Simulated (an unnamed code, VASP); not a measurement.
# SiC (Moissanite) in two plane-wave programs

One calculation is typed for both programs; each brings its own data sets and cutoff. How far apart do they land?

Program: the unnamed code. Level of theory: plane waves, with VASP 6.6.1 beside it; dielectric response at LDA. Results are calculated unless marked as measured.

### 1. The starting structure

The structure is orthorhombic, space group Cmc2_1 (No. 36). The conventional cell has a = 3.064 Å, b = 5.307 Å, c = 5.029 Å, α = 90.00°, β = 90.00°, γ = 90.00°. Si has 4 C at 1.87 to 1.89 Å nearest. C has 4 Si at 1.87 to 1.89 Å nearest. Farther neighbours are not listed. That group holds within 0.01 Å; judged at 0.001 Å it is P2_1 (No. 4).

### 2. The unnamed code: dielectric response, LDA

The unnamed code runs on its default PAW (the set named soft_2) files.

The response to a field tests empty states and converges slowly with the mesh.

input.yaml reads:

```yaml
crystal:
  lattice:
    - [3.0639158633, 0.0, 0.0]
    - [-1.5319579317, 2.6534289726, 0.0]
    - [0.0, 0.0, 5.0290029076]
  atoms:
    - { symbol: Si, position: [0.6675535197, 0.3329622318, 0.5046146513] }
    - { symbol: Si, position: [0.3324464803, 0.6670377682, 0.0046146513] }
    - { symbol: C, position: [0.6689289185, 0.3323867002, 0.8803853487] }
    - { symbol: C, position: [0.3310710815, 0.6676132998, 0.3803853487] }
hamiltonian:
  xc: lda
  pseudopotentials: { kind: paw }
kpoints:
  mp_grid: { grid: [8, 8, 5] }
scf:
  occupations: { method: fixed }
dielectric:
  method: response
```

On the command line:

```console
$ dft run input.yaml --threads 2 --pin off --max-ram 4608MiB --backend cpu --events-out ev --progress --plain --runs-dir out
```

Numbers of over 12 decimals in the logs are rounded to 6 here.

Output:

```text
Engine: dft, aarch64-unknown-linux-gnu
Pseudopotentials: kind: paw
Pseudopotential: Si, paw, valence charge 4, recommended cutoff 420 eV (normal), Si.paw
Pseudopotential: C, paw, valence charge 4, recommended cutoff 420 eV (normal), C.paw
Functional definition: SPW92
  exchange = slater_x
  correlation = pw_c
Crystal: 4 atoms, lattice volume = 40.885 Å³
Basis set: ecut = 420 eV, 785 PW (Γ), exchange–correlation on 48×48×72 points (8 copies of the dense FFT grid, shifted against one another)
Bands: 12, of which v1, the nominal top of the filled ones, is band 8 counted from 1 (7 counted from 0)
Symmetry: 2 space group operations
k-points: 162 of 320 (irreducible under 1 space group operation, time reversal used)
Non-local potential: Si, projectors of the file, l = 0: 2, l = 1: 2, l = 2: 2
Non-local potential: C, projectors of the file, l = 0: 2, l = 1: 2, l = 2: 1
PAW form: soft (Blöchl's): semilocal exchange-correlation on the pseudo side does not see the compensation charge
PAW frozen core: Si, regenerated for the run's functional, and the local potential with it (the file was generated under x = pbe(κ = 0.804, μ = 0.219515), c = pbe(β = 0.066725))
PAW frozen core: C, regenerated for the run's functional, and the local potential with it (the file was generated under x = pbe(κ = 0.804, μ = 0.219515), c = pbe(β = 0.066725))
PAW one-centre angular grid: Si, 110 points (default); XC on 64 Gauss nodes
PAW one-centre angular grid: C, 110 points (default); XC on 64 Gauss nodes
Initial density: superposition of atomic densities (neutral atoms: chi_scale 0, normalization atom), corrected by the library's trained network
Initial wavefunctions: pseudopotential atomic-orbital guess
Functional: x = slater, c = lda
SCF iter   1: F=—  HF=-1704.394628 eV  |F-HF|=—  |Δ(HF+E_count)|=         —  Δρ=7.73e-3  dr2=2.55e-2  ethr=1.77e-3  ⟨swp⟩=4.2  Hψ=11205  notcnv=0  defer=319
preconditioner: auto → none  [insulator: Δε(μ)=2.271 eV  Ē_g=11.850 eV  n_scr=2 (ndim 8)  ℏωp=23.2 eV  f_vac=0.000  ε∞_Penn≈4.8]
SCF iter   2: F=—  HF=-1704.387618 eV  |F-HF|=—  |Δ(HF+E_count)|=   7.01e-3  Δρ=3.46e-3  dr2=2.26e-3  ethr=1.60e-4  ⟨swp⟩=3.0  Hψ=4733  notcnv=0  defer=324
SCF iter   3: F=—  HF=-1704.387012 eV  |F-HF|=—  |Δ(HF+E_count)|=   6.06e-4  Δρ=1.43e-3  dr2=3.46e-4  ethr=1.41e-5  ⟨swp⟩=2.6  Hψ=3414  notcnv=0  defer=324
SCF iter   4: F=—  HF=-1704.386926 eV  |F-HF|=—  |Δ(HF+E_count)|=   8.62e-5  Δρ=3.26e-4  dr2=1.88e-5  ethr=2.16e-6  ⟨swp⟩=1.0  Hψ=1944  notcnv=0  defer=54
SCF iter   5: F=—  HF=-1704.386922 eV  |F-HF|=—  |Δ(HF+E_count)|=   4.13e-6  Δρ=2.96e-5  dr2=1.63e-7  ethr=1.17e-7  ⟨swp⟩=2.0  Hψ=3036  notcnv=0
SCF iter   6: F=—  HF=-1704.386923 eV  |F-HF|=—  |Δ(HF+E_count)|=   1.10e-6  Δρ=2.99e-6  dr2=1.42e-9  ethr=1.02e-9  ⟨swp⟩=2.0  Hψ=3161  notcnv=0
SCF iter   7: F=-1704.386923 eV  HF=-1704.386923 eV  |F-HF|=3.64e-12  |Δ(HF+E_count)|=  6.59e-12  Δρ=2.61e-7  dr2=1.15e-11  ethr=1.00e-12  ⟨swp⟩=3.9  Hψ=7268  notcnv=0
SCF 1 converged in 7 iterations: F = -1704.386923 eV  dr2 = 1.15e-11
  greatest PAW one-centre occupation: 0.639 electrons in one spin orbital (limit 2), on the C atom at site 3 (counted from 0), in its partial waves of l = 0
NSCF: frozen V_eff on 6 k-points
DFPT response loops at Γ: preconditioner auto → Resta (q_TF=auto, 2.333 Å⁻¹)  ε∞=5.1 (no band partly filled); β = 1.00, the filter's whole step (`scf.mixing.beta` (0.50) is not read by the response loops at its default; to damp them type it under 1.00, their step now; it binds the ground state too); Broyden in place of MSR1
── the response to a field inside a basis, on 14×14×8 k-points: an SCF that follows is theirs, and a resumed run solves both again ──
Bands: 9, of which v1, the nominal top of the filled ones, is band 8 counted from 1 (7 counted from 0)
k-points: 392 of 1568 (time reversal used)
Initial density: handed on by an earlier stage of this run
Initial wavefunctions: pseudopotential atomic-orbital guess (no wavefunctions were taken with the density)
Eigensolver: Dense (392 Hₖ)
SCF iter   1: F=—  HF=-1704.390041 eV  |F-HF|=—  |Δ(HF+E_count)|=         —  Δρ=3.24e-4  dr2=7.34e-6  ethr=1.00e-1
preconditioner: auto → none  [insulator: Δε(μ)=2.283 eV  Ē_g=10.121 eV  n_scr=2 (ndim 8)  ℏωp=23.2 eV  f_vac=0.000  ε∞_Penn≈6.3]
SCF iter   2: F=—  HF=-1704.390043 eV  |F-HF|=—  |Δ(HF+E_count)|=   1.43e-6  Δρ=1.58e-4  dr2=1.74e-6  ethr=4.59e-8
SCF iter   3: F=—  HF=-1704.390044 eV  |F-HF|=—  |Δ(HF+E_count)|=   6.44e-7  Δρ=1.77e-5  dr2=1.34e-7  ethr=1.09e-8
SCF iter   4: F=-1704.390044 eV  HF=-1704.390044 eV  |F-HF|=7.03e-11  |Δ(HF+E_count)|=   4.23e-8  Δρ=2.89e-6  dr2=1.17e-9  ethr=8.38e-10
SCF 1 converged in 4 iterations: F = -1704.390044 eV  dr2 = 1.17e-9
DFPT response loops at Γ: mixed as the last ones told, above
SCF converged after 7 iterations
Free energy (F): -1704.386923 eV
Harris-Foulkes:  -1704.386923 eV  (|F-HF|=3.64e-12)
Internal energy: -1704.386923 eV  (E = F + TS)
E sigma→0 (E₀):  -1704.386923 eV
Fermi energy:    9.575346 eV
--- Per-component energies (eV) ---
  E_band       = 56.096301
  E_kinetic    = 272.883624
  E_local      = -212.868486  (includes V_loc(G=0)·N_el)
  E_nonlocal   = 108.113009
  E_hartree    = 64.232001
  E_xc         = -209.936839
  E_vxc        = -219.407433  (∫ρ·V_xc dr)
  E_paw        = -1156.066463  (= ΣΔE_a)
  E_vpaw       = -21.088423  (= ΣTr[D̂ρ^β])
  E_aug_tail   = 0.000030  (compensation charges beyond the density's cutoff)
  E_ewald      = -571.038125
  E_core_change = 0.294326  (= ΣΔE_core)
  E_smearing   = -0.000000  (= −TS)
  E_closure    = -0.000000  (closes the sum)
  Σ components = -1704.386923   (vs F -1704.386923, Δ=0.00e0)
--- Band table (eV; the first three rows and the last of 162) ---
  k-point 0: bands = [... 4 lower, 8.2775, 9.4286, 9.5111, 9.5753, 14.3973, 15.8680, 16.1612, 16.1905]
  k-point 1: bands = [... 4 lower, 8.3770, 8.4249, 9.3613, 9.4331, 14.5754, 16.2224, 16.2689, 16.5786]
  k-point 2: bands = [... 4 lower, 8.5821, 8.6823, 8.9934, 9.0807, 15.0963, 15.9044, 16.5295, 16.6099]
  k-point 161: bands = [... 4 lower, 6.5330, 6.7528, 7.3844, 7.5265, 12.5235, 12.9054, 15.0374, 15.1407]
--- Dielectric response (ions clamped): 3 representative field directions + reference, inside a basis on a mesh of 1568 k-points (Σ response iterations 12) ---
  ε∞ (high-frequency dielectric tensor):
        6.913079    -0.010381     0.000000
       -0.010381     6.906140     0.000000
        0.000000     0.000000     7.268055
  Born effective charges Z* (e; rows j = field, columns β = displacement):
    site 0:
         2.68850    0.00020   -0.00426
         0.00027    2.68806    0.00110
         0.00823   -0.00241    2.88563
    site 1:
         2.68850    0.00020    0.00426
         0.00027    2.68806   -0.00110
        -0.00823    0.00241    2.88563
    site 2:
        -2.68850   -0.00020   -0.00166
        -0.00027   -2.68806    0.00065
         0.00142   -0.00041   -2.88563
    site 3:
        -2.68850   -0.00020    0.00166
        -0.00027   -2.68806   -0.00065
        -0.00142    0.00041   -2.88563
  Z* charge neutrality: 2.281e-3 e pre-enforcement
  solved inside a basis spanned on kpoints, on 14×14×8 k-points, its susceptibility summed on 16×16×8: ε∞ is read to err by 2.5e-2, Z* by 1.1e-2 e (field_mesh: kpoints solves on kpoints); Z* is corrected for what the basis lacks
```

Elapsed: 1.8 min, on 2 threads of Arm Neoverse N1, shared host; peak memory 1 GiB; 3.6 min of CPU time.

The column dr2 measures how far the density is from self-consistency, as an energy; F and HF (Harris–Foulkes) agree once it is small.

(Part 1 of 2 ends here.)

[Lines on the potential files, build, host, timing and source positions are cut from VASP's logs without a mark.]

[Logs are printed without paths, hosts, clocks, repeated set-up lines and the standing remarks that a program may print on its own settings, such as how far it seeks lower states.]

[Hosts, paths, dates, database ids (printed as entryN), source tags and the programs' standing remarks are cut or masked in the printed files.]
